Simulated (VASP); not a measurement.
How well do functionals in VASP give the band gap of FeSi (B20)? (Scalar-relativistic values.)

The measured value is 0.05 eV (as given by Jan M Tomczak, Journal of Physics Condensed Matter (2018), arXiv:1802.07220).

Problem. Order PBEsol (own cell), r2SCAN (own cell), PBE (own cell), LDA (own cell) by the size of their error, smallest first.

Solution. LDA (own cell) (0.12, +0.07), PBEsol (own cell) (0.14, +0.09), PBE (own cell) (0.16, +0.11), r2SCAN (own cell) (0.32, +0.27)

Only levels that ran to the end are used. Left out are those held back, those with too coarse a band path, GW runs whose mesh misses a band edge, hybrids' fits of cells that aren't cubic and levels without matching references; a question may draw on a part of the rest.

The compound is FeSi in the B20 structure.
